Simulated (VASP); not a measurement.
# NdAl (Pm-3m) in VASP: single point with PBEsol

Aim: the single point of NdAl with PBEsol.

Everything below comes from runs of VASP 6.6.1. Logs are shortened: lines on timing, memory, paths and dates and some standing lists are left out, and cuts for length are marked.

## (1) The cell of the first run

The structure is cubic, space group Pm-3m (No. 221). Conventional cell: a = 3.730 Å, b = 3.730 Å, c = 3.730 Å, α = 90.00°, β = 90.00°, γ = 90.00°. Within 4.2 Å of Nd (site symmetry m-3m) lie 8 Al at 3.23 Å and 6 Nd at 3.73 Å. Within 4.2 Å of Al (site symmetry m-3m) lie 8 Nd at 3.23 Å and 6 Al at 3.73 Å.

## (2) Single point, PBEsol, collinear spin, ferromagnetic start

Contents of INCAR:

```
SYSTEM = NdAl
PREC     = Accurate       ! precision mode
ENCUT    = 600            ! plane-wave cutoff, eV
EDIFF    = 1E-6           ! SCF threshold, eV
ISMEAR   = 0              ! smearing method
SIGMA    = 0.05           ! smearing width, eV
LREAL    = .False.        ! projectors in reciprocal space
LASPH    = .True.         ! aspherical terms in the spheres
NELM     = 200            ! most SCF steps
ALGO     = Normal         ! electronic algorithm
ISIF     = 2              ! what is computed and relaxed
LWAVE    = .False.        ! write WAVECAR
LCHARG   = .False.        ! write CHGCAR
ISPIN    = 2              ! spin polarisation
MAGMOM   = 3 0            ! initial moments
LORBIT   = 11             ! projections on sites
LMAXMIX  = 6              ! l up to which the mixer works
GGA      = PS             ! functional
NBANDS   = 20             ! bands
GGA_COMPAT= .False.
```

Contents of KPOINTS:

```
Automatic mesh
0
Gamma
  10 10 10
  0 0 0
```

Contents of POSCAR:

```
NdAl
1.0
    3.7300000000      0.0000000000      0.0000000000
    0.0000000000      3.7300000000      0.0000000000
    0.0000000000      0.0000000000      3.7300000000
Nd Al
1 1
Direct
    0.5000000000      0.5000000000      0.5000000000
    0.0000000000      0.0000000000      0.0000000000
```

Potentials or basis: VASP PAW PBE potentials, release 64 (Nd, Al).

Command:

```bash
$ cat potpaw_PBE.64/Nd/POTCAR potpaw_PBE.64/Al/POTCAR > POTCAR
$ mpirun -np 1 vasp_std > vasp.out
```

OUTCAR:

```text
SYSTEM = NdAl
   PREC = Accurate
   ENCUT = 600
   EDIFF = 1E-6
   ISMEAR = 0
   LREAL = .False.
   LASPH = .True.
   NELM = 200
   ISIF = 2
   ISPIN = 2
   LORBIT = 11
   GGA = PS

 ion  position               nearest neighbor table
   1  0.500  0.500  0.500-   2 3.23   2 3.23   2 3.23   2 3.23   2 3.23   2 3.23   2 3.23   2 3.23

   2  0.000  0.000  0.000-   1 3.23   1 3.23   1 3.23   1 3.23   1 3.23   1 3.23   1 3.23   1 3.23

  LATTYP: Found a simple cubic cell.
 ALAT       =     3.7300000000

  Lattice vectors:

 A1 = (   3.7300000000,   0.0000000000,   0.0000000000)
 A2 = (   0.0000000000,   3.7300000000,   0.0000000000)
 A3 = (   0.0000000000,   0.0000000000,   3.7300000000)

Analysis of symmetry for initial positions (statically):
=====================================================================
 Subroutine PRICEL returns:
 Original cell was already a primitive cell.

 Routine SETGRP: Setting up the symmetry group for a
 simple cubic supercell.

 Subroutine GETGRP returns: Found 48 space group operations
 (whereof 48 operations were pure point group operations)
 out of a pool of 48 trial point group operations.

The static configuration has the point symmetry O_h .

Analysis of symmetry for dynamics (positions and initial velocities):
=====================================================================
 Subroutine PRICEL returns:
 Original cell was already a primitive cell.

 Routine SETGRP: Setting up the symmetry group for a
 simple cubic supercell.

 Subroutine GETGRP returns: Found 48 space group operations
 (whereof 48 operations were pure point group operations)
 out of a pool of 48 trial point group operations.

The dynamic configuration has the point symmetry O_h .

Analysis of structural, dynamic, and magnetic symmetry:
=====================================================================
 Subroutine PRICEL returns:
 Original cell was already a primitive cell.

 Routine SETGRP: Setting up the symmetry group for a
 simple cubic supercell.

 Subroutine GETGRP returns: Found 48 space group operations
 (whereof 48 operations were pure point group operations)
 out of a pool of 48 trial point group operations.

The overall configuration has the point symmetry O_h .

 Subroutine INISYM returns: Found 48 space group operations
 (whereof 48 operations are pure point group operations),
[... 116 lines left out ...]
     AMIX_MAG =   1.60;   BMIX_MAG =  1.00
  volume/ion in A,a.u.               =      25.95       175.10
  Fermi-wavevector in a.u.,A,eV,Ry     =   1.128537  2.132625 17.328309  1.273595
  Thomas-Fermi vector in A             =   2.265227
   LORBIT       =     11    0 simple, 1 ext, 2 COOP (PROOUT), +10 PAW based schemes
   GGA     = PS    functional components
   LHFCALC =     F    Hartree Fock is set to
   AEXX    =    0.0000 exact exchange contribution
   IVDW    =     0    specifies the selected vdW correction
   LEPSILON=     F    determine dielectric tensor
   LRPA    =     F    only Hartree local field effects (RPA)
 spin polarized calculation
 Gauss-broadening in eV      SIGMA  =   0.05
  energy-cutoff  :      600.00
  volume of cell :       51.90
 maximum number of plane-waves:      1763
 NGX is ok and might be reduce to    30
   NGX = 15   NGY = 15   NGZ = 15

 number of electron      16.9999998 magnetization       3.7618580

 Free energy of the ion-electron system (eV)
  ---------------------------------------------------
  ext. energy  EPLUGINS =         0.00000000
  ---------------------------------------------------
  free energy    TOTEN  =       -11.52319446 eV

  energy without entropy =      -11.50515890  energy(sigma->0) =      -11.51417668

 E-fermi :   5.1243     XC(G=0): -10.0583

 val. band max:        5.1190306322   @ k =   0.4000   0.3000   0.0000
 cond. band min:       5.1257587642   @ k =   0.3000   0.3000   0.1000
 fundamental gap:      0.0067281320
 Fermi energy:         5.1243272437

 spin component 1

 k-point     1 :       0.0000    0.0000    0.0000
  band No.  band energies     occupation
      1     -31.9511      1.00000
      2     -12.9509      1.00000
      3     -12.9509      1.00000
      4     -12.9509      1.00000
      5      -1.7085      1.00000
      6       4.4635      1.00000
[... 541 lines left out ...]
     19      11.7410      0.00000
     20      12.1250      0.00000

 [... further k-points ...]

 spin component 2

 k-point     1 :       0.0000    0.0000    0.0000
  band No.  band energies     occupation
      1     -30.3945      1.00000
      2     -11.7437      1.00000
      3     -11.7437      1.00000
      4     -11.7437      1.00000
      5      -1.4425      1.00000
      6       5.1048      0.70985
[... 541 lines left out ...]
     19      12.3112      0.00000
     20      12.6211      0.00000

 [... further k-points ...]

------------------------ aborting loop because EDIFF is reached ----------------------------------------

  FORCE on cell =-STRESS in cart. coord.  units (eV):
  Direction    XX          YY          ZZ          XY          YZ          ZX
  --------------------------------------------------------------------------------------
  -------------------------------------------------------------------------------------
  Total       -0.9559736     -0.9559736     -0.9559736     -0.0000000     -0.0000000      0.0000000
  in kB      -29.5141293    -29.5141293    -29.5141293     -0.0000000     -0.0000000      0.0000000
  external PRESSURE =     -29.5141293 kB  Pullay stress =       0.0000000 kB

 VOLUME and BASIS-vectors are now :
 -----------------------------------------------------------------------------
  energy-cutoff  :      600.00
  volume of cell :       51.90
      direct lattice vectors                 reciprocal lattice vectors
     3.730000000  0.000000000  0.000000000     0.268096515  0.000000000  0.000000000
     0.000000000  3.730000000  0.000000000     0.000000000  0.268096515  0.000000000
     0.000000000  0.000000000  3.730000000     0.000000000  0.000000000  0.268096515

 POSITION                                       TOTAL-FORCE (eV/Angst)
 -----------------------------------------------------------------------------------
      1.86500      1.86500      1.86500         0.000000      0.000000      0.000000
      0.00000      0.00000      0.00000         0.000000      0.000000      0.000000
 -----------------------------------------------------------------------------------
    total drift:                                0.000000      0.000000      0.000000

  FREE ENERGIE OF THE ION-ELECTRON SYSTEM (eV)
  ---------------------------------------------------
  free  energy   TOTEN  =       -11.5231944572 eV

  energy  without entropy=      -11.5051589010  energy(sigma->0) =      -11.51417668

 total charge

# of ion       s       p       d       f       tot
--------------------------------------------------
    1        1.991   5.385   0.519   3.260  11.155
    2        0.468   0.319   0.000   0.000   0.787
--------------------------------------------------
tot          2.459   5.704   0.519   3.260  11.942

 magnetization (x)

# of ion       s       p       d       f       tot
--------------------------------------------------
    1       -0.006  -0.106   0.116   3.185   3.189
    2       -0.009   0.012   0.000   0.000   0.002
--------------------------------------------------
tot         -0.015  -0.094   0.116   3.185   3.191
```

stdout:

```text
POSCAR found type information on POSCAR NdAl
 POSCAR found :  2 types and       2 ions
 scaLAPACK will be used
 -----------------------------------------------------------------------------
|                                                                             |
|                                                                             |
|     You enforced a specific xc type in the INCAR file but a different       |
|     I HOPE YOU KNOW WHAT YOU ARE DOING!                                     |
|                                                                             |
 -----------------------------------------------------------------------------

 LDA part: xc-table for (Slater+PW92), standard interpolation
 POSCAR, INCAR and KPOINTS ok, starting setup
 FFT: planning ... GRIDC
 FFT: planning ... GRID_SOFT
 FFT: planning ... GRID
 WAVECAR not read
 entering main loop
```

Run time: 3.3 min. Hardware: 1 thread of Intel Xeon 8481C, shared host; peak memory 0.28 GiB.

What came out:

```
Free energy                                           : -11.5232 eV
Pressure                                              : -3.0 GPa
Net moment                                            : 3.76 μB per cell
Site moments                                          : Nd +3.19; Al +0.00 μB
Valence electrons inside the program's atomic spheres : Nd 11.15; Al 0.79
```

Caveat: the magnetic or orbital state may not be the lowest; the PAW data sets were made with another functional, which shifts forces and pressure a little; spin-orbit coupling is left out, which moves the levels of the heavy elements; semilocal functionals describe open f shells poorly, which spoils levels, moments and volumes. The state reached can hang on the start; a lower one may exist.
